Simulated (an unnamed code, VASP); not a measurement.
# Cross-check of CaSe between VASP and the unnamed code, part 2 of 2

One calculation is typed for both programs; each brings its own data sets and cutoff. How far apart do they land?  The cell is a member of a volume series, scaled by 1.02 from a relaxed one, so a pressure remains.

VASP 6.6.1 and the unnamed code.

So far. Step 2 (unnamed code: single point, PBEsol): The run ends at a pressure of -1.16 GPa.

### 6. The unnamed code: single point, PBEsol

Level of this step: the unnamed code beside VASP: Kohn-Sham DFT, plane waves, PBEsol (unnamed code).

The same cell, functional, mesh and smearing now go to the unnamed code, which takes its cutoff from its data sets.

The cell is a member of a volume series, scaled by 0.985 from a relaxed one, so a pressure remains.

Input file input.yaml:

```yaml
crystal:
  lattice:
    - [0.0, 2.92291322, 2.92291322]
    - [2.92291322, 0.0, 2.92291322]
    - [2.92291322, 2.92291322, 0.0]
  atoms:
    - { symbol: Ca, position: [0.0, 0.0, 0.0] }
    - { symbol: Se, position: [0.5, 0.5, 0.5] }
hamiltonian:
  xc: pbesol
  pseudopotentials: { kind: paw }
kpoints:
  mp_grid: { grid: [10, 10, 10] }
scf:
  occupations: { method: gaussian, width: 0.05 }
  n_extra_bands: 4
output:
  forces: true
  stress: true
  eigenvalues: true
  write_density: true
  write_potential: true
  elf: true
  volumetric_format: npy
```

On the command line:

```bash
dft run input.yaml --threads 2 --pin off --max-ram 4608MiB --backend cpu --events-out ev --progress --plain --runs-dir out
```

Numbers of over 12 decimals in the logs are rounded to 6 here.

The program printed:

```text
[...]
Crystal: 2 atoms, lattice volume = 49.943 Å³
Basis set: ecut = 420 eV, 941 PW (Γ), exchange–correlation on 60×60×60 points (8 copies of the dense FFT grid, shifted against one another)
Bands: 17, of which v1, the nominal top of the filled ones, is band 13 counted from 1 (12 counted from 0)
Symmetry: 48 space group operations
[...]
k-points: 47 of 1000
[...]
--- Band table (eV; the first three rows and the last of 47) ---
  k-point 0: bands = [... 9 lower, -4.5657, 7.3854, 7.3854, 7.3854, 10.7634, 11.0251, 11.0251, 11.0251]
  k-point 1: bands = [... 9 lower, -4.4991, 6.8197, 7.2098, 7.2098, 10.9460, 11.1748, 11.1748, 11.4732]
  k-point 2: bands = [... 9 lower, -4.3187, 5.7767, 6.8278, 6.8278, 10.9804, 11.5494, 11.5494, 12.6886]
  k-point 46: bands = [... 9 lower, -3.8471, 5.0908, 5.5333, 5.6773, 11.0695, 12.4128, 12.6626, 13.2785]
[key lines of the parts left out:]
SCF converged after 6 iterations
Free energy (F): -7222.038946 eV
Fermi energy:    8.309867 eV
P = ⅓ Tr σ = 0.6147 GPa (6.147 kbar)
```

Elapsed: 1.6 s, on 2 threads of Arm Neoverse V1, shared host; peak memory 0.39 GiB; 3 s of CPU time.

The run ends at a pressure of 0.61 GPa.

### 7. Comparison

The two programs side by side:

```csv
quantity,unnamed code,VASP,difference
pressure (GPa),0.61,0.81,-0.20
gap on the k mesh (eV),1.849,1.835,+0.014
```

### 8. The unnamed code: single point, PBEsol

With cell and atoms fixed, the geometry can't cause a difference; cores, projectors, grids and the points listed under the comparison can. The cell compared in this pair holds 53.24 Å³, against 49.94 Å³ for the pair before.

The cell is a member of a volume series, scaled by 1.05 from a relaxed one, so a pressure remains.

Changes to input.yaml since step 6:

```diff
@@ -2,5 +2,5 @@
   lattice:
-    - [0.0, 2.92291322, 2.92291322]
-    - [2.92291322, 0.0, 2.92291322]
-    - [2.92291322, 2.92291322, 0.0]
+    - [0.0, 2.98584284, 2.98584284]
+    - [2.98584284, 0.0, 2.98584284]
+    - [2.98584284, 2.98584284, 0.0]
   atoms:
```

The program printed:

```text
[...]
Crystal: 2 atoms, lattice volume = 53.239 Å³
Basis set: ecut = 420 eV, 1037 PW (Γ), exchange–correlation on 60×60×60 points (8 copies of the dense FFT grid, shifted against one another)
Bands: 17, of which v1, the nominal top of the filled ones, is band 13 counted from 1 (12 counted from 0)
Symmetry: 48 space group operations
[...]
k-points: 47 of 1000
[...]
--- Band table (eV; the first three rows and the last of 47) ---
  k-point 0: bands = [... 9 lower, -5.0819, 6.6460, 6.6460, 6.6460, 9.6817, 10.3137, 10.3137, 10.3137]
  k-point 1: bands = [... 9 lower, -5.0255, 6.1112, 6.4932, 6.4932, 10.0541, 10.4504, 10.4504, 10.5455]
  k-point 2: bands = [... 9 lower, -4.8731, 5.1367, 6.1554, 6.1554, 10.1860, 10.7946, 10.7946, 11.6095]
  k-point 46: bands = [... 9 lower, -4.4588, 4.5061, 4.9283, 5.0732, 10.3333, 11.5687, 11.7460, 12.2974]
[key lines of the parts left out:]
SCF converged after 6 iterations
Free energy (F): -7222.018360 eV
Fermi energy:    7.649390 eV
P = ⅓ Tr σ = -2.4460 GPa (-24.460 kbar)
```

Run time: 4.7 s. Hardware: 2 threads; peak memory 0.4 GiB; 3.8 s of CPU time.

The run ends at a pressure of -2.45 GPa.

### 9. VASP: single point, PBEsol

The same cell, functional, mesh and smearing now go to VASP, with its own data sets and cutoff.

The input asks for a relaxation, which ended at its first step since no free force or stress exceeded the threshold; so it serves as a single point.

Input file INCAR:

```
SYSTEM = CaSe
PREC = Accurate
ENCUT = 400
EDIFF = 1E-08
NELM = 100
ISMEAR = 0
SIGMA = 0.05
LREAL = .FALSE.
ALGO = Normal
GGA = PS
NBANDS = 14
LORBIT = 11
LWAVE = .FALSE.
LCHARG = .FALSE.
KPAR = 16
IBRION = 2
NSW = 30
ISIF = 4
EDIFFG = -0.002
```

Input file POSCAR:

```
CaSe
1.0
    0.0000000000      2.9858428389      2.9858428389
    2.9858428389      0.0000000000      2.9858428389
    2.9858428389      2.9858428389      0.0000000000
Ca Se
1 1
Direct
    0.0000000000      0.0000000000      0.0000000000
    0.5000000000      0.5000000000      0.5000000000
```

Input file KPOINTS:

```
Automatic mesh
0
Gamma
10 10 10
0 0 0
```

PAW data sets: Ca_sv and Se (PBE family, release 64).

On the command line:

```bash
mpirun -np 16 vasp_std
```

The program printed:

```text
[... set-up lines as in an earlier step ...]
 entering main loop
       N       E                     dE             d eps       ncg     rms          rms(c)
DAV:   1     0.887306698393E+02    0.88731E+02   -0.64965E+03  1316   0.855E+02
DAV:   2    -0.624744944466E+01   -0.94978E+02   -0.90463E+02  1630   0.229E+02
DAV:   3    -0.100175952305E+02   -0.37701E+01   -0.37381E+01  1812   0.435E+01
DAV:   4    -0.102073508551E+02   -0.18976E+00   -0.18969E+00  1798   0.883E+00
[...]
DAV:  14    -0.100547449211E+02   -0.17097E-07   -0.93597E-09  1278   0.736E-04    0.810E-04
DAV:  15    -0.100547449542E+02   -0.33102E-07   -0.54525E-09   754   0.611E-04    0.289E-04
DAV:  16    -0.100547449592E+02   -0.50627E-08   -0.14598E-09   676   0.235E-04
   1 F= -.10054745E+02 E0= -.10054745E+02  d E =-.100547E+02
[...]
reached required accuracy - stopping structural energy minimisation
```

OUTCAR, selected parts (step 9):

```text
  Total       -0.7621536     -0.7621536     -0.7621536     -0.0000000      0.0000000      0.0000000
  in kB      -22.9362408    -22.9362408    -22.9362408     -0.0000000      0.0000000      0.0000000
  external PRESSURE =     -22.9362408 kB  Pullay stress =       0.0000000 kB

 POSITION                                       TOTAL-FORCE (eV/Angst)
 -----------------------------------------------------------------------------------
      0.00000      0.00000      0.00000        -0.000000      0.000000     -0.000000
      2.98584      2.98584      2.98584         0.000000     -0.000000      0.000000
 -----------------------------------------------------------------------------------
    total drift:                                0.000000      0.000000      0.000000

  FREE ENERGIE OF THE ION-ELECTRON SYSTEM (eV)
  ---------------------------------------------------
  free  energy   TOTEN  =       -10.0547449592 eV

  energy  without entropy=      -10.0547449592  energy(sigma->0) =      -10.05474496

[... 2 parts as in an earlier step ...]

[... 2 further parts left out ...]
[key lines of the parts left out:]
E-fermi :   2.3629
```

### 10. Differences

Both answers:

```csv
quantity,unnamed code,VASP,difference
pressure (GPa),-2.45,-2.29,-0.15
gap on the k mesh (eV),2.007,1.995,+0.012
```

### 11. What came out

- difference in gap on the k mesh (single point, PBEsol, volume scaled by 1.02): 0.013 eV
- difference in gap on the k mesh (single point, PBEsol, volume scaled by 0.985): 0.014 eV
- difference in gap on the k mesh (single point, PBEsol, volume scaled by 1.05): 0.012 eV

What this shows: The difference in gap on the k mesh is 0.014 eV (single point, PBEsol), within the 0.08 eV picked in this series as the mark of a large difference. How closely two codes agree says nothing of how well the functional describes the real material.

[Lines on the potential files, build, host, timing and source positions are cut from VASP's logs without a mark.]

[Logs are printed without paths, hosts, clocks, repeated set-up lines and the standing remarks that a program may print on its own settings, such as how far it seeks lower states.]

[Hosts, paths, dates, database ids (printed as entryN), source tags and the programs' standing remarks are cut or masked in the printed files.]
